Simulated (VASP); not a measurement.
# Ge2Mo: single point with PBE

The system is Ge2Mo.

```
Mo Ge
1.0
    -1.66010    1.66010    4.09319
     1.66010   -1.66010    4.09319
     1.66010    1.66010   -4.09319
Mo Ge
1 2
Direct
  0.00000 0.00000 0.00000
  0.33833 0.33833 0.00000
  0.66167 0.66167 0.00000
```

The cell comes from a database or a generator and needn't be the stable form of this composition.

```yaml
Program: VASP 6.6.1
Task: single point
Functional: PBE
Potentials_or_basis: VASP PAW PBE potentials, release 64 (Mo_sv_GW, Ge_d_GW)
Cutoff: 500 eV
k_mesh: 5 × 5 × 5
Occupations: gaussian, width 0.02 eV
Spin: no spin polarisation
```

```
Pressure               : 2.7 GPa
Largest force          : 0.109 eV/Å
Band gap on the k mesh : none (metal or under the smearing width)
```

Forces in eV/Å, atoms in the order of the input:
```
Mo   0.000  0.000  0.000
Ge   0.000  0.000 -0.109
Ge   0.000  0.000  0.109
```

Stress tensor (GPa, compression positive):
```
1.85 0.00 0.00
0.00 1.85 0.00
0.00 0.00 4.35
```

Levels at points of the mesh, in eV from the Fermi level:
| k point | band 17 | band 18 | band 19 | band 20 | band 21 | band 22 | band 23 | band 24 | band 25 | band 26 |
| --- | --- | --- | --- | --- | --- | --- | --- | --- | --- | --- |
| (0.00, 0.00, 0.00) | -4.96 | -2.92 | -2.64 | -2.64 | 0.07 | 2.48 | 3.30 | 3.30 | 3.30 | 4.58 |

Wall time 17 s on 1 thread of Intel(R) Xeon(R) 6975P-C (Granite Rapids), on a shared host, peak memory 0.21 GiB.

Caveat: the k mesh is coarse (spacing up to 0.54 Å⁻¹), so the values aren't converged.
